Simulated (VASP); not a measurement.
# YCu (Pm-3m) in VASP: single point with PBEsol

Aim: the single point of YCu with PBEsol.

All numbers are computed with VASP 6.6.1; they aren't measurements. Logs are shortened: lines on timing, memory, paths and dates and some standing lists are left out, and cuts for length are marked.

### 1 The structure

The structure is cubic, space group Pm-3m (No. 221). Conventional cell: a = 3.458 Å, b = 3.458 Å, c = 3.458 Å, α = 90.00°, β = 90.00°, γ = 90.00°. Around Y (site symmetry m-3m) lie 8 Cu at 2.99 Å. Cu (site symmetry m-3m) is surrounded by 8 Y at 2.99 Å.

The cell comes from a database or a generator and needn't be the stable form of this composition.

### 2 Single point, PBEsol

Input file INCAR:

```
SYSTEM = YCu
PREC = Accurate ; ENCUT = 520
EDIFF = 1E-6 ; ISMEAR = -1
SIGMA = 0.05 ; LREAL = .False.
LASPH = .True. ; NELM = 60
ALGO = Normal ; ISIF = 2
LWAVE = .False. ; LCHARG = .False.
GGA = PS ; NBANDS = 18
```

Input file KPOINTS:

```
regular mesh
0
Gamma
  7 7 7
  0 0 0
```

Input file POSCAR:

```
YCu
1.0
    3.4581200000      0.0000000000      0.0000000000
    0.0000000000      3.4581200000      0.0000000000
    0.0000000000      0.0000000000      3.4581200000
Y Cu
1 1
Direct
    0.0000000000      0.0000000000      0.0000000000
    0.5000000000      0.5000000000      0.5000000000
```

Potentials or basis: VASP PAW PBE potentials, release 64 (Y_sv, Cu).

Command:

```sh
$ cat potpaw_PBE.64/Y_sv/POTCAR potpaw_PBE.64/Cu/POTCAR > POTCAR
$ mpirun -np 1 vasp_std > vasp.out
```

OUTCAR:

```text
SYSTEM = YCu
   PREC = Accurate
   ENCUT = 520
   EDIFF = 1E-6
   ISMEAR = -1
   LREAL = .False.
   LASPH = .True.
   NELM = 60
   ISIF = 2
   GGA = PS

 ion  position               nearest neighbor table
   1  0.000  0.000  0.000-   2 2.99   2 2.99   2 2.99   2 2.99   2 2.99   2 2.99   2 2.99   2 2.99

   2  0.500  0.500  0.500-   1 2.99   1 2.99   1 2.99   1 2.99   1 2.99   1 2.99   1 2.99   1 2.99

  LATTYP: Found a simple cubic cell.
 ALAT       =     3.4581200000

  Lattice vectors:

 A1 = (   3.4581200000,   0.0000000000,   0.0000000000)
 A2 = (   0.0000000000,   3.4581200000,   0.0000000000)
 A3 = (   0.0000000000,   0.0000000000,   3.4581200000)

Analysis of symmetry for initial positions (statically):
=====================================================================
 Subroutine PRICEL returns:
 Original cell was already a primitive cell.

 Routine SETGRP: Setting up the symmetry group for a
 simple cubic supercell.

 Subroutine GETGRP returns: Found 48 space group operations
 (whereof 48 operations were pure point group operations)
 out of a pool of 48 trial point group operations.

The static configuration has the point symmetry O_h .

Analysis of symmetry for dynamics (positions and initial velocities):
=====================================================================
 Subroutine PRICEL returns:
 Original cell was already a primitive cell.

 Routine SETGRP: Setting up the symmetry group for a
 simple cubic supercell.

 Subroutine GETGRP returns: Found 48 space group operations
 (whereof 48 operations were pure point group operations)
 out of a pool of 48 trial point group operations.

The dynamic configuration has the point symmetry O_h .

 Subroutine INISYM returns: Found 48 space group operations
 (whereof 48 operations are pure point group operations),
 and found     1 'primitive' translations

----------------------------------------------------------------------------------------

                                     Primitive cell

  volume of cell :      41.3543

  direct lattice vectors                    reciprocal lattice vectors
     3.458120000  0.000000000  0.000000000     0.289174465  0.000000000  0.000000000
     0.000000000  3.458120000  0.000000000     0.000000000  0.289174465  0.000000000
     0.000000000  0.000000000  3.458120000     0.000000000  0.000000000  0.289174465

  length of vectors
     3.458120000  3.458120000  3.458120000     0.289174465  0.289174465  0.289174465

  position of ions in fractional coordinates (direct lattice)
     0.000000000  0.000000000  0.000000000
     0.500000000  0.500000000  0.500000000

  ion indices of the primitive-cell ions
   primitive index   ion index
                 1           1
                 2           2

----------------------------------------------------------------------------------------

 KPOINTS: regular mesh

Automatic generation of k-mesh.
 Grid dimensions read from file:
 generate k-points for:    7    7    7

 Generating k-lattice:

  Cartesian coordinates                     Fractional coordinates (reciprocal lattice)
     0.041310638  0.000000000  0.000000000     0.142857143  0.000000000  0.000000000
     0.000000000  0.041310638  0.000000000     0.000000000  0.142857143  0.000000000
     0.000000000  0.000000000  0.041310638     0.000000000  0.000000000  0.142857143

  Length of vectors
     0.041310638  0.041310638  0.041310638

  Shift w.r.t. Gamma in fractional coordinates (k-lattice)
     0.000000000  0.000000000  0.000000000

 Subroutine IBZKPT returns following result:
 ===========================================

 Found     20 irreducible k-points:

 Following reciprocal coordinates:
            Coordinates               Weight
  0.000000  0.000000  0.000000      1.000000
  0.142857  0.000000  0.000000      6.000000
  0.285714  0.000000  0.000000      6.000000
  0.428571  0.000000  0.000000      6.000000
  0.142857  0.142857  0.000000     12.000000
  0.285714  0.142857  0.000000     24.000000
[... 12 lines left out ...]
  0.428571  0.428571  0.285714     24.000000
  0.428571  0.428571  0.428571      8.000000
   k-points           NKPTS =     20   k-points in BZ     NKDIM =     20   number of bands    NBANDS=     18
   number of dos      NEDOS =    301   number of ions     NIONS =      2
   total plane-waves  NPLWV =  21952
   dimension x,y,z NGX =    28 NGY =   28 NGZ =   28
   dimension x,y,z NGXF=    56 NGYF=   56 NGZF=   56
   ions per type =               1   1
   NGX,Y,Z   is equivalent  to a cutoff of  13.46, 13.46, 13.46 a.u.
   NGXF,Y,Z  is equivalent  to a cutoff of  26.92, 26.92, 26.92 a.u.
 SYSTEM =  YCu
   PREC   = accura    normal or accurate (medium, high low for compatibility)
   ISTART =      0    job   : 0-new  1-cont  2-samecut
   ICHARG =      2    charge: 1-file 2-atom 10-const
   ISPIN  =      1    spin polarized calculation?
   LNONCOLLINEAR =      F non collinear calculations
   LSORBIT =      F    spin-orbit coupling
   LASPH  =      T    aspherical Exc in radial PAW
   ENCUT  =  520.0 eV  38.22 Ry    6.18 a.u.   6.43  6.43  6.43*2*pi/ulx,y,z
   NELM   =     60;   NELMIN=  2; NELMDL= -5     # of ELM steps
   EDIFF  = 0.1E-05   stopping-criterion for ELM
   LREAL  =      F    real-space projection
   EDIFFG = 0.1E-04   stopping-criterion for IOM
   NSW    =      0    number of steps for IOM
   IBRION =     -1    ionic relax: 0-MD 1-quasi-New 2-CG
   NFREE  =      0    steps in history (QN), initial steepest desc. (CG)
   ISIF   =      2    stress and relaxation
   ISYM   =      2    0-nonsym 1-usesym 2-fastsym
   POTIM  = 0.5000    time-step for ionic-motion
   TEBEG  =    0.0;   TEEND  =   0.0 temperature during run
   PSTRESS=    0.0 pullay stress
   NELECT =      22.0000    total number of electrons
   NUPDOWN=      -1.0000    fix difference up-down
   EMIN   =  10.00;   EMAX   =-10.00  energy-range for DOS
   EFERMI =   0.00;   METHOD = LEGACY
   ISMEAR =    -1;   SIGMA  =   0.05  broadening in eV -4-tet -1-fermi 0-gaus
   EFERMI_NEDOS =   21; number of points for ismear=-14 and -15
   IALGO  =     38    algorithm
   IMIX   =      4    mixing-type and parameters
     AMIX     =   0.40;   BMIX     =  1.00
     AMIX_MAG =   1.60;   BMIX_MAG =  1.00
  volume/ion in A,a.u.               =      20.68       139.54
  Fermi-wavevector in a.u.,A,eV,Ry     =   1.326505  2.506732 23.941034  1.759616
  Thomas-Fermi vector in A             =   2.455887
   LORBIT       =      0    0 simple, 1 ext, 2 COOP (PROOUT), +10 PAW based schemes
   GGA     = PS    functional components
   LHFCALC =     F    Hartree Fock is set to
   AEXX    =    0.0000 exact exchange contribution
   IVDW    =     0    specifies the selected vdW correction
   LEPSILON=     F    determine dielectric tensor
   LRPA    =     F    only Hartree local field effects (RPA)
 non-spin polarized calculation
  energy-cutoff  :      520.00
  volume of cell :       41.35
 maximum number of plane-waves:      1141
 NGX is ok and might be reduce to    28
   NGX = 13   NGY = 13   NGZ = 13

 number of electron      22.0000018 magnetization

 Free energy of the ion-electron system (eV)
  ---------------------------------------------------
  ext. energy  EPLUGINS =         0.00000000
  ---------------------------------------------------
  free energy    TOTEN  =       -11.54554032 eV

  energy without entropy =      -11.52682631  energy(sigma->0) =      -11.53618331

 E-fermi :   4.6349     XC(G=0): -10.8491

 val. band max:        4.6208706777   @ k =   0.2857   0.1429   0.1429
 cond. band min:       4.6373150218   @ k =   0.2857   0.2857   0.1429
 fundamental gap:      0.0164443441
 Fermi energy:         4.6348943987

 k-point     1 :       0.0000    0.0000    0.0000
  band No.  band energies     occupation
      1     -37.9195      2.00000
      2     -17.7427      2.00000
      3     -17.7427      2.00000
      4     -17.7427      2.00000
      5      -1.8916      2.00000
      6       1.0265      2.00000
[... 10 lines left out ...]
     17      10.6870      0.00000
     18      10.6870      0.00000

 k-point     2 :       0.1429    0.0000    0.0000
  band No.  band energies     occupation
      1     -37.9128      2.00000
      2     -17.8335      2.00000
      3     -17.7353      2.00000
      4     -17.7353      2.00000
      5      -1.5539      2.00000
      6       1.0956      2.00000
[... 10 lines left out ...]
     17      12.0323      0.00000
     18      12.0323      0.00000

 k-point     3 :       0.2857    0.0000    0.0000
  band No.  band energies     occupation
      1     -37.8976      2.00000
      2     -18.0312      2.00000
      3     -17.7184      2.00000
      4     -17.7184      2.00000
      5      -0.6257      2.00000
      6       1.2599      2.00000
[... 10 lines left out ...]
     17      13.9362      0.00000
     18      13.9362      0.00000

 k-point     4 :       0.4286    0.0000    0.0000
  band No.  band energies     occupation
      1     -37.8853      2.00000
      2     -18.1841      2.00000
      3     -17.7048      2.00000
      4     -17.7048      2.00000
      5       0.6220      2.00000
      6       1.4021      2.00000
[... 10 lines left out ...]
     17      13.7996      0.00000
     18      15.9123      0.00000

 k-point     5 :       0.1429    0.1429    0.0000
  band No.  band energies     occupation
      1     -37.9061      2.00000
      2     -17.8310      2.00000
      3     -17.8183      2.00000
      4     -17.7277      2.00000
      5      -1.2349      2.00000
      6       1.1600      2.00000
[... 10 lines left out ...]
     17      11.4567      0.00000
     18      12.9179      0.00000

 k-point     6 :       0.2857    0.1429    0.0000
  band No.  band energies     occupation
      1     -37.8910      2.00000
      2     -18.0199      2.00000
      3     -17.8044      2.00000
      4     -17.7106      2.00000
      5      -0.3746      2.00000
      6       1.2814      2.00000
[... 10 lines left out ...]
     17      12.6534      0.00000
     18      14.4898      0.00000

 k-point     7 :       0.4286    0.1429    0.0000
  band No.  band energies     occupation
      1     -37.8788      2.00000
      2     -18.1704      2.00000
      3     -17.7886      2.00000
      4     -17.6968      2.00000
      5       0.6949      2.00000
      6       1.3543      2.00000
[... 10 lines left out ...]
     17      13.8503      0.00000
     18      14.4242      0.00000

 k-point     8 :       0.2857    0.2857    0.0000
  band No.  band energies     occupation
      1     -37.8762      2.00000
      2     -18.0028      2.00000
      3     -17.9838      2.00000
      4     -17.6930      2.00000
      5       0.2096      2.00000
      6       1.2617      2.00000
[... 10 lines left out ...]
     17      11.9532      0.00000
     18      14.9440      0.00000
[... 145 lines left out ...]
     17      12.0430      0.00000
     18      13.9348      0.00000

 k-point    16 :       0.4286    0.4286    0.1429
  band No.  band energies     occupation
      1     -37.8462      2.00000
      2     -18.1055      2.00000
      3     -18.1022      2.00000
      4     -17.7453      2.00000
      5       0.7668      2.00000
      6       1.1611      2.00000
[... 10 lines left out ...]
     17      11.0415      0.00000
     18      13.1855      0.00000

 k-point    17 :       0.2857    0.2857    0.2857
  band No.  band energies     occupation
      1     -37.8552      2.00000
      2     -17.9721      2.00000
      3     -17.9529      2.00000
      4     -17.9529      2.00000
      5       1.0839      2.00000
      6       1.4539      2.00000
[... 10 lines left out ...]
     17      13.0934      0.00000
     18      13.0934      0.00000

 k-point    18 :       0.4286    0.2857    0.2857
  band No.  band energies     occupation
      1     -37.8435      2.00000
      2     -18.1014      2.00000
      3     -17.9449      2.00000
      4     -17.9357      2.00000
      5       1.2945      2.00000
      6       1.3388      2.00000
[... 10 lines left out ...]
     17      11.6916      0.00000
     18      14.6148      0.00000

 k-point    19 :       0.4286    0.4286    0.2857
  band No.  band energies     occupation
      1     -37.8319      2.00000
      2     -18.0811      2.00000
      3     -18.0786      2.00000
      4     -17.9226      2.00000
      5       1.3249      2.00000
      6       1.3704      2.00000
[... 10 lines left out ...]
     17      11.5779      0.00000
     18      13.4434      0.00000

 k-point    20 :       0.4286    0.4286    0.4286
  band No.  band energies     occupation
      1     -37.8204      2.00000
      2     -18.0623      2.00000
      3     -18.0596      2.00000
      4     -18.0596      2.00000
      5       1.4472      2.00000
      6       1.5155      2.00000
[... 10 lines left out ...]
     17      12.3300      0.00000
     18      12.3300      0.00000

------------------------ aborting loop because EDIFF is reached ----------------------------------------

  FORCE on cell =-STRESS in cart. coord.  units (eV):
  Direction    XX          YY          ZZ          XY          YZ          ZX
  --------------------------------------------------------------------------------------
  -------------------------------------------------------------------------------------
  Total       -0.4777908     -0.4777908     -0.4777908     -0.0000000     -0.0000000      0.0000000
  in kB      -18.5109291    -18.5109291    -18.5109291     -0.0000000     -0.0000000      0.0000000
  external PRESSURE =     -18.5109291 kB  Pullay stress =       0.0000000 kB

 VOLUME and BASIS-vectors are now :
 -----------------------------------------------------------------------------
  energy-cutoff  :      520.00
  volume of cell :       41.35
      direct lattice vectors                 reciprocal lattice vectors
     3.458120000  0.000000000  0.000000000     0.289174465  0.000000000  0.000000000
     0.000000000  3.458120000  0.000000000     0.000000000  0.289174465  0.000000000
     0.000000000  0.000000000  3.458120000     0.000000000  0.000000000  0.289174465

 POSITION                                       TOTAL-FORCE (eV/Angst)
 -----------------------------------------------------------------------------------
      0.00000      0.00000      0.00000         0.000000      0.000000      0.000000
      1.72906      1.72906      1.72906         0.000000      0.000000      0.000000
 -----------------------------------------------------------------------------------
    total drift:                                0.000000      0.000000      0.000000

  FREE ENERGIE OF THE ION-ELECTRON SYSTEM (eV)
  ---------------------------------------------------
  free  energy   TOTEN  =       -11.5455403176 eV

  energy  without entropy=      -11.5268263054  energy(sigma->0) =      -11.53618331
```

It took 16 s on 1 thread of AMD EPYC 9R45 (Zen 5), shared host; peak memory 0.15 GiB.

What came out:

| Property | Result |
| --- | --- |
| Free energy | -11.5455 eV |
| Pressure | -1.9 GPa |
| Band gap on the k mesh | none (metal or under the smearing width) |

Caveat: the PAW data sets were made with another functional, which shifts forces and pressure a little.
